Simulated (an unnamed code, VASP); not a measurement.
## Cross-check of PbC2 between VASP and the unnamed code

Wanted: the spread between two codes on one cell, functional and k mesh. The cell is invented: As first built, before any earlier steps moved the atoms (in the runner's words): it takes the CaC2 structure with some of its atoms replaced by other elements, volume scaled by an estimate. It may not be a known or stable phase. The cell is taken from a series of VASP runs on this material, whose earlier steps may have relaxed, scaled or displaced it; both programs get it as it stands.

Main program and level: unnamed code; plane waves, with VASP 6.6.1 beside it; band structure at LDA, band structure at PBEsol and band structure at BLYP.

**1. The starting structure**

Symmetry: I4/mmm, No. 139, tetragonal system. The conventional cell has a = 4.128 Å, b = 4.128 Å, c = 6.755 Å, α = 90.00°, β = 90.00°, γ = 90.00°. Nearest to Pb lie 2 C at 2.74 Å. Nearest to C lie 1 C at 1.27 Å and 1 Pb at 2.74 Å. As first built, before any earlier steps moved the atoms (in the runner's words): sites of the CaC2 structure (space group 139) filled with other elements, volume scaled by an estimate. Farther neighbours are not listed.

Structure file:

```cif
data_structure
_symmetry_space_group_name_H-M 'I4/mmm'
_symmetry_Int_Tables_number 139
_cell_length_a 4.1284
_cell_length_b 4.1284
_cell_length_c 6.7546
_cell_angle_alpha 90.000
_cell_angle_beta 90.000
_cell_angle_gamma 90.000
_cell_volume 115.12
loop_
_atom_site_label
_atom_site_type_symbol
_atom_site_symmetry_multiplicity
_atom_site_Wyckoff_symbol
_atom_site_fract_x
_atom_site_fract_y
_atom_site_fract_z
_atom_site_occupancy
Pb1 Pb 2 a 0.00000 0.00000 0.00000 1
C1 C 4 e 0.50000 0.50000 0.09404 1
```

**2. The unnamed code: band structure, LDA**

The unnamed code runs on its default PAW (the set named soft_2) files.

The same path points are solved in both programs, so levels can be compared one by one.

Contents of input.yaml:

```yaml
crystal:
  lattice:
    - [-2.0641848795, 2.0641848795, 3.3773085415]
    - [2.0641848795, -2.0641848795, 3.3773085415]
    - [2.0641848795, 2.0641848795, -3.3773085415]
  atoms:
    - { symbol: Pb, position: [0.0, 0.0, 0.0] }
    - { symbol: C, position: [0.5940435273, 0.5940435273, 0.0] }
    - { symbol: C, position: [0.4059564727, 0.4059564727, 0.0] }
hamiltonian:
  xc: lda
  pseudopotentials: { kind: paw }
kpoints:
  mp_grid: { grid: [5, 5, 5] }
  band_path:
    path:
      - [0.0, 0.0, 0.0]
      - [0.0, 0.0, 0.2]
      - [0.0, 0.0, 0.4]
      - [-0.0249, 0.0249, 0.5]
      - [-0.09961, 0.09961, 0.5]
      - [-0.17433, 0.17433, 0.5]
      - [-0.22854, 0.22854, 0.45824]
      - [-0.29119, 0.29119, 0.39559]
      - [-0.34339, 0.34339, 0.34339]
      - [-0.20603, 0.20603, 0.20603]
      - [-0.11446, 0.11446, 0.11446]
      - [-0.06868, 0.06868, 0.06868]
      - [0.06667, 0.06667, -0.06667]
      - [0.26667, 0.26667, -0.26667]
      - [0.46667, 0.46667, -0.46667]
      - [0.45824, 0.54176, -0.45824]
      - [0.39559, 0.60441, -0.39559]
      - [0.34339, 0.65661, -0.34339]
      - [0.20603, 0.59397, -0.20603]
      - [0.06868, 0.53132, -0.06868]
      - [0.0, 0.5, 0.0]
      - [0.03333, 0.46667, 0.03333]
      - [0.13333, 0.36667, 0.13333]
      - [0.23333, 0.26667, 0.23333]
      - [0.31667, 0.31667, 0.13353]
      - [0.41667, 0.41667, -0.04119]
      - [0.5, 0.5, -0.18678]
      - [0.5, 0.5, -0.31207]
      - [0.5, 0.5, -0.43736]
      - [0.03333, 0.03333, 0.46667]
      - [0.13333, 0.13333, 0.36667]
      - [0.25, 0.25, 0.25]
    npoints: 1
scf:
  occupations: { method: gaussian, width: 0.02 }
  n_extra_bands: 7
output:
  forces: true
  stress: true
  eigenvalues: true
```

On the command line:

```console
dft run input.yaml --threads 2 --pin off --max-ram 4608MiB --backend cpu --events-out ev --progress --plain --runs-dir out
```

Numbers of over 12 decimals in the logs are rounded to 6 here.

The program printed:

```text
scf.n_extra_bands = 7 over 11 filled bands (N_el = 22.0): the run solves 18 bands
Engine: dft, aarch64-unknown-linux-gnu
Pseudopotentials: kind: paw
Pseudopotential: Pb, paw, valence charge 14, recommended cutoff 420 eV (normal), Pb.paw
Pseudopotential: C, paw, valence charge 4, recommended cutoff 420 eV (normal), C.paw
Functional definition: SPW92
  exchange = slater_x
  correlation = pw_c
Crystal: 3 atoms, lattice volume = 57.561 Å³
Basis set: ecut = 420 eV, 1159 PW (Γ)
Bands: 18, of which v1, the nominal top of the filled ones, is band 11 counted from 1 (10 counted from 0)
Symmetry: 16 space group operations
Space group: I4/mmm (ITA 139), of the structure as read, at distance tolerance 3.9e-5 Å
k-points: 18 of 125
Non-local potential: Pb, projectors of the file, l = 0: 2, l = 1: 2, l = 2: 2, l = 3: 2
Non-local potential: C, projectors of the file, l = 0: 2, l = 1: 2, l = 2: 1
PAW form: soft (Blöchl's): semilocal exchange-correlation on the pseudo side does not see the compensation charge
PAW frozen core: Pb, regenerated for the run's functional, and the local potential with it (the file was generated under x = pbe(κ = 0.804, μ = 0.219515), c = pbe(β = 0.066725))
PAW frozen core: C, regenerated for the run's functional, and the local potential with it (the file was generated under x = pbe(κ = 0.804, μ = 0.219515), c = pbe(β = 0.066725))
PAW one-centre angular grid: Pb, 590 points (default); XC on 64 Gauss nodes
PAW one-centre angular grid: C, 110 points (default); XC on 64 Gauss nodes
Initial density: superposition of atomic densities (neutral atoms: chi_scale 0, normalization atom), corrected by the library's trained network
Initial wavefunctions: pseudopotential atomic-orbital guess
Functional: x = slater, c = lda
SCF iter   1: F=—  HF=-12084.099162 eV  |F-HF|=—  |Δ(HF+E_count)|=         —  Δρ=9.34e-3  dr2=5.74e-2  ethr=1.77e-3  ⟨swp⟩=6.3  Hψ=1721  notcnv=0
preconditioner: auto → none  [insulator: Δε(μ)=1.920 eV  Ē_g=16.388 eV  σ=0.020 eV  W_gap=1.00  n_scr=14 (ndim 8)  ℏωp=23.0 eV  f_vac=0.007  D(μ)=0.00/eV (n_scr^D=0)  ε∞_Penn≈3.0]
SCF iter   2: F=—  HF=-12084.082634 eV  |F-HF|=—  |Δ(HF+E_count)|=   1.65e-2  Δρ=3.45e-3  dr2=9.73e-3  ethr=2.61e-4  ⟨swp⟩=2.0  Hψ=565  notcnv=0  defer=27
SCF iter   3: F=—  HF=-12084.079463 eV  |F-HF|=—  |Δ(HF+E_count)|=   3.17e-3  Δρ=4.72e-4  dr2=1.58e-4  ethr=4.42e-5  ⟨swp⟩=2.1  Hψ=419  notcnv=0  defer=31
SCF iter   4: F=—  HF=-12084.079416 eV  |F-HF|=—  |Δ(HF+E_count)|=   4.76e-5  Δρ=8.47e-5  dr2=1.36e-6  ethr=7.19e-7  ⟨swp⟩=2.0  Hψ=362  notcnv=0  defer=31
SCF iter   5: F=—  HF=-12084.079418 eV  |F-HF|=—  |Δ(HF+E_count)|=   2.46e-6  Δρ=1.24e-5  dr2=5.77e-8  ethr=6.19e-9  ⟨swp⟩=3.0  Hψ=551  notcnv=0  defer=31
SCF iter   6: F=-12084.079418 eV  HF=-12084.079418 eV  |F-HF|=4.80e-10  |Δ(HF+E_count)|=   7.97e-9  Δρ=2.66e-6  dr2=1.64e-9  ethr=2.62e-10  ⟨swp⟩=7.7  Hψ=1613  notcnv=0
SCF 1 converged in 6 iterations: F = -12084.079418 eV  dr2 = 1.64e-9
  greatest PAW one-centre occupation: 0.983 electrons in one spin orbital (limit 2), on the Pb atom at site 0 (counted from 0), in its partial waves of l = 2
NSCF: frozen V_eff on 32 k-points
SCF converged after 6 iterations
Free energy (F): -12084.079418 eV
Harris-Foulkes:  -12084.079418 eV  (|F-HF|=4.80e-10)
Internal energy: -12084.079418 eV  (E = F + TS)
E sigma→0 (E₀):  -12084.079418 eV
Fermi energy:    6.948291 eV
--- Per-component energies (eV) ---
  E_band       = -93.002415
  E_kinetic    = 454.662700
  E_local      = -1399.829553  (includes V_loc(G=0)·N_el)
  E_nonlocal   = 412.208911
  E_hartree    = 515.532769
  E_xc         = -311.028082
  E_vxc        = -247.253911  (∫ρ·V_xc dr)
  E_paw        = -10281.207636  (= ΣΔE_a)
  E_vpaw       = -343.857208  (= ΣTr[D̂ρ^β])
  E_aug_tail   = 0.000055  (compensation charges beyond the density's cutoff)
  E_ewald      = -1474.466534
  E_core_change = 0.047951  (= ΣΔE_core)
  E_smearing   = -0.000000  (= −TS)
  E_closure    = 0.000000  (closes the sum)
  Σ components = -12084.079418   (vs F -12084.079418, Δ=0.00e0)
--- Forces (eV/Å), atoms counted from 1 ---
  atom   1  Pb     0.00000000    -0.00000000     0.00000000
  atom   2  C     -0.00000000    -0.00000000    -0.53148182
  atom   3  C      0.00000000    -0.00000000     0.53148182
  max |Σ_I F_I| component: 1.91e-17 eV/Å
--- Stress (GPa, compression-positive) ---
       -4.338033       0.000000       0.000000
        0.000000      -4.338033      -0.000000
        0.000000       0.000000      -6.810750
  P = ⅓ Tr σ = -5.1623 GPa (-51.623 kbar)
--- Band table (eV; the first three rows and the last of 18) ---
  k-point 0: bands = [... 7 lower, 2.4724, 3.6160, 3.6160, 5.9206, 9.7290, 9.8429, 9.8429, 11.3294, ... 3 higher]
  k-point 1: bands = [... 7 lower, 2.1235, 3.2628, 4.2188, 5.7766, 9.0063, 9.0225, 9.0822, 10.6657, ... 3 higher]
  k-point 2: bands = [... 7 lower, 1.5577, 2.1455, 2.6841, 5.5120, 8.2626, 10.1304, 10.2873, 10.6307, ... 3 higher]
  k-point 17: bands = [... 7 lower, 0.1576, 3.0748, 3.3530, 5.2658, 10.0829, 10.0954, 10.8863, 11.6063, ... 3 higher]
```

Elapsed: 0.94 s, on 2 threads of Arm Neoverse V2, shared host; peak memory 0.29 GiB; 1.7 s of CPU time.

In the SCF lines HF is the Harris–Foulkes energy and dr2 the Hartree energy of the density residual, in eV; the loop may stop once dr2 is under the threshold and the program's other checks hold. Hψ counts applications of the Hamiltonian.

**3. VASP: band structure, LDA**

The same cell, functional (in two slightly different forms), mesh and smearing now go to VASP, with its own data sets and cutoff.

Lines of VASP's logs that name or quote its potential files are left out.

Contents of INCAR:

```
SYSTEM = PbC2
PREC = Accurate
ENCUT = 520
EDIFF = 1E-06
NELM = 100
ISMEAR = 0
SIGMA = 0.02
LREAL = .FALSE.
ALGO = Normal
GGA = CA
LORBIT = 11
LWAVE = .FALSE.
LCHARG = .FALSE.
KPAR = 4
```

Contents of POSCAR:

```
PbC2
1.0
   -2.0641848795      2.0641848795      3.3773085415
    2.0641848795     -2.0641848795      3.3773085415
    2.0641848795      2.0641848795     -3.3773085415
Pb C
1 2
Direct
    0.0000000000      0.0000000000      0.0000000000
    0.5940435273      0.5940435273      0.0000000000
    0.4059564727      0.4059564727      0.0000000000
```

Contents of KPOINTS:

```
Automatic mesh
0
Gamma
5 5 5
0 0 0
```

Contents of KPOINTS_OPT:

```
Line mode
16
Line-mode
Reciprocal
  0.00000000   0.00000000   0.00000000 GAMMA
  0.00000000   0.00000000   0.50000000 X

  0.00000000   0.00000000   0.50000000 X
 -0.18677800   0.18677800   0.50000000 Y

 -0.18677800   0.18677800   0.50000000 Y
 -0.34338900   0.34338900   0.34338900 S

 -0.34338900   0.34338900   0.34338900 S
  0.00000000   0.00000000   0.00000000 GAMMA

  0.00000000   0.00000000   0.00000000 GAMMA
  0.50000000   0.50000000  -0.50000000 Z

  0.50000000   0.50000000  -0.50000000 Z
  0.34338900   0.65661100  -0.34338900 S1

  0.34338900   0.65661100  -0.34338900 S1
  0.00000000   0.50000000   0.00000000 N

  0.00000000   0.50000000   0.00000000 N
  0.25000000   0.25000000   0.25000000 P

  0.25000000   0.25000000   0.25000000 P
  0.50000000   0.50000000  -0.18677800 Y1

  0.50000000   0.50000000  -0.18677800 Y1
  0.50000000   0.50000000  -0.50000000 Z

  0.00000000   0.00000000   0.50000000 X
  0.25000000   0.25000000   0.25000000 P
```

The projector-augmented-wave data sets are Pb_d and C (PBE family, release 64).

On the command line:

```console
mpirun -np 4 vasp_std
```

The program printed:

```text
[banner, memory and clock lines left out]
running    4 mpi-ranks, on    1 nodes
 distrk:  each k-point on    1 cores,    4 groups
 distr:  one band on    1 cores,    1 groups

 POSCAR found type information on POSCAR PbC
 POSCAR found :  2 types and       3 ions
|                                                                             |
|               ----> ADVICE to this user running VASP <----                  |
|                                                                             |
|     You enforced a specific xc type in the INCAR file but a different       |
|     [... a line on the potential file left out ...]
|     I HOPE YOU KNOW WHAT YOU ARE DOING!                                     |
|                                                                             |

 LDA part: xc-table for (Slater(with rela. corr.)+CA(PZ))
 , standard interpolation
 POSCAR, INCAR and KPOINTS ok, starting setup
 FFT: planning ... GRIDC
 FFT: planning ... GRID_SOFT
 FFT: planning ... GRID
 WAVECAR not read
 entering main loop
       N       E                     dE             d eps       ncg     rms          rms(c)
DAV:   1     0.172620627587E+03    0.17262E+03   -0.10902E+04   540   0.151E+03
DAV:   2    -0.775251332103E+01   -0.18037E+03   -0.17564E+03   617   0.371E+02
DAV:   3    -0.231118914485E+02   -0.15359E+02   -0.15326E+02   701   0.109E+02
DAV:   4    -0.235203150936E+02   -0.40842E+00   -0.40822E+00   717   0.217E+01
DAV:   5    -0.235292782623E+02   -0.89632E-02   -0.89625E-02   714   0.268E+00    0.825E+00
DAV:   6    -0.204138767669E+02    0.31154E+01   -0.96595E+00   731   0.236E+01    0.332E+00
DAV:   7    -0.203325764729E+02    0.81300E-01   -0.14872E+00   685   0.770E+00    0.168E+00
DAV:   8    -0.203237889328E+02    0.87875E-02   -0.23038E-01   687   0.391E+00    0.449E-01
DAV:   9    -0.203144152054E+02    0.93737E-02   -0.94615E-02   750   0.222E+00    0.172E-01
DAV:  10    -0.203137577876E+02    0.65742E-03   -0.92920E-03   731   0.668E-01    0.614E-02
DAV:  11    -0.203138174161E+02   -0.59628E-04   -0.61849E-04   624   0.166E-01    0.380E-02
DAV:  12    -0.203137749982E+02    0.42418E-04   -0.31610E-04   755   0.107E-01    0.729E-03
DAV:  13    -0.203137762717E+02   -0.12734E-05   -0.24333E-05   575   0.332E-02    0.202E-03
DAV:  14    -0.203137764361E+02   -0.16439E-06   -0.77358E-07   413   0.775E-03
   1 F= -.20313776E+02 E0= -.20313776E+02  d E =-.129616E-27
 Start KPOINTS_OPT (optional k-point list driver)
k-point batch [1-18\176]
       N       E                     dE             ncg
DAV:   1     0.688574382044E+03   -0.76607E+04      540
DAV:   2    -0.244492823276E+04   -0.31335E+04      631
DAV:   3    -0.268453171318E+04   -0.23960E+03      659
DAV:   4    -0.269074443105E+04   -0.62127E+01      701
DAV:   5    -0.269093048498E+04   -0.18605E+00      752
DAV:   6    -0.269093338711E+04   -0.29021E-02      724
DAV:   7    -0.269093341810E+04   -0.30993E-04      737
DAV:   8    -0.269093341844E+04   -0.33806E-06      537
[...]
k-point batch [163-176\176]
       N       E                     dE             ncg
DAV:   1     0.324853722579E+04   -0.10792E+05      420
DAV:   2     0.901413119661E+03   -0.23471E+04      504
DAV:   3     0.733956454047E+03   -0.16746E+03      497
DAV:   4     0.729269871453E+03   -0.46866E+01      542
DAV:   5     0.729088969851E+03   -0.18090E+00      571
DAV:   6     0.729081663910E+03   -0.73059E-02      576
DAV:   7     0.729081528521E+03   -0.13539E-03      551
DAV:   8     0.729081527454E+03   -0.10664E-05      464
DAV:   9     0.729081527309E+03   -0.14503E-06      392
```

From OUTCAR (step 3):

```text
ion  position               nearest neighbor table
   1  0.000  0.000  0.000-   2 2.74   3 2.74   2 2.99   3 2.99   2 2.99   2 2.99   2 2.99   3 2.99
                             3 2.99   3 2.99
   2  0.594  0.594  0.000-   3 1.27   1 2.74   1 2.99   1 2.99   1 2.99   1 2.99
   3  0.406  0.406  0.000-   2 1.27   1 2.74   1 2.99   1 2.99   1 2.99   1 2.99

  LATTYP: Found a body centered tetragonal cell.
 ALAT       =     4.1283697590
 C/A-ratio  =     1.6361463428

 Subroutine GETGRP returns: Found 16 space group operations
 (whereof 16 operations were pure point group operations)

The static configuration has the point symmetry D_4h.

 Found     18 irreducible k-points:

   k-points           NKPTS =     18   k-points in BZ     NKDIM =     18   number of bands    NBANDS=     15

   dimension x,y,z NGX =    36 NGY =   36 NGZ =   36
   dimension x,y,z NGXF=    72 NGYF=   72 NGZF=   72

   ENCUT  =  520.0 eV  38.22 Ry    6.18 a.u.   8.30  8.30  8.30*2*pi/ulx,y,z

   NELECT =      22.0000    total number of electrons

 k-points in reciprocal lattice and weights: Automatic mesh
   0.00000000  0.00000000  0.00000000       0.008
   0.20000000  0.00000000  0.00000000       0.064
   0.40000000  0.00000000 -0.00000000       0.064
   0.20000000  0.20000000  0.00000000       0.064
   0.40000000  0.20000000 -0.00000000       0.128
  -0.40000000  0.20000000  0.00000000       0.128
  -0.20000000  0.20000000  0.00000000       0.032
   0.40000000  0.40000000 -0.00000000       0.064
  -0.40000000  0.40000000  0.00000000       0.032
[...]
-0.40000000  0.40000000  0.40000000       0.032
  -0.40000000 -0.40000000  0.40000000       0.016

 average (electrostatic) potential at core
       1 -93.1048       2 -50.1854       3 -50.1854

 E-fermi :   3.4600

 k-point     1 :       0.0000    0.0000    0.0000
  band No.  band energies     occupation
    ...
      7      -4.1707      2.00000
      8      -0.1509      2.00000
      9       0.9627      2.00000
     10       0.9627      2.00000
     11       3.3118      2.00000
     12       7.0950      0.00000
     13       7.1992      0.00000
     14       7.1992      0.00000
     15       8.7009      0.00000

 k-point     2 :       0.2000    0.0000    0.0000
  band No.  band energies     occupation
    ...
      7      -4.4288      2.00000
      8      -0.1225      2.00000
      9       0.9816      2.00000
     10       1.0523      2.00000
     11       2.7182      2.00000
     12       6.4074      0.00000
     13       7.0907      0.00000
     14       7.1289      0.00000
     15       8.3636      0.00000

 k-point     3 :       0.4000    0.0000   -0.0000
  band No.  band energies     occupation
    ...
      7      -4.8547      2.00000
      8      -0.0100      2.00000
      9       0.5320      2.00000
     10       1.2281      2.00000
     11       2.5054      2.00000
     12       5.3383      0.00000
     13       6.3747      0.00000
     14       6.5968      0.00000
     15       8.8563      0.00000

  Total       -1.5227474     -1.5227474     -2.1838589      0.0000000      0.0000000      0.0000000
  in kB      -42.3848382    -42.3848382    -60.7865146      0.0000000      0.0000000      0.0000000
  external PRESSURE =     -48.5187303 kB  Pullay stress =       0.0000000 kB

  energy-cutoff  :      520.00
  volume of cell :       57.56
      direct lattice vectors                 reciprocal lattice vectors
    -2.064184879  2.064184879  3.377308542     0.000000000  0.242226365  0.148046882
     2.064184879 -2.064184879  3.377308542     0.242226365  0.000000000  0.148046882
     2.064184879  2.064184879 -3.377308542     0.242226365  0.242226365  0.000000000

 POSITION                                       TOTAL-FORCE (eV/Angst)
 -----------------------------------------------------------------------------------
      0.00000      0.00000      0.00000         0.000000      0.000000      0.000000
      0.00000      0.00000      4.01254        -0.000000     -0.000000     -0.374599
      0.00000      0.00000      2.74208        -0.000000     -0.000000      0.374599
 -----------------------------------------------------------------------------------
    total drift:                               -0.000000      0.000000     -0.000000

  FREE ENERGIE OF THE ION-ELECTRON SYSTEM (eV)
  ---------------------------------------------------
  free  energy   TOTEN  =       -20.3137764361 eV

  energy  without entropy=      -20.3137764361  energy(sigma->0) =      -20.31377644

 total charge
# of ion       s       p       d       tot
------------------------------------------
    1        1.505   0.426   9.842  11.774
    2        0.924   1.516   0.000   2.440
    3        0.924   1.516   0.000   2.440
--------------------------------------------------
tot          3.354   3.458   9.842  16.654

[... 3 further parts left out ...]
```

Spin-orbit coupling is off here; with elements this heavy it splits and shifts levels by tenths of an eV or more. The PAW data sets were made with PBE, though LDA sets exist; this is a small mismatch. At this level the cell is under a tension of 4.9 GPa, so at these settings it is away from equilibrium.

(Continued in part 2 of 3.)

[Lines on the potential files, build, host, timing and source positions are cut from VASP's logs without a mark.]

[Logs are printed without paths, hosts, clocks, repeated set-up lines and the standing remarks that a program may print on its own settings, such as how far it seeks lower states.]

[Hosts, paths, dates, database ids (printed as entryN), source tags and the programs' standing remarks are cut or masked in the printed files.]

[VASP's PBE data sets in a run with another functional are called a small mismatch above; for pressures it isn't always small: they can move by 1 GPa and more.]
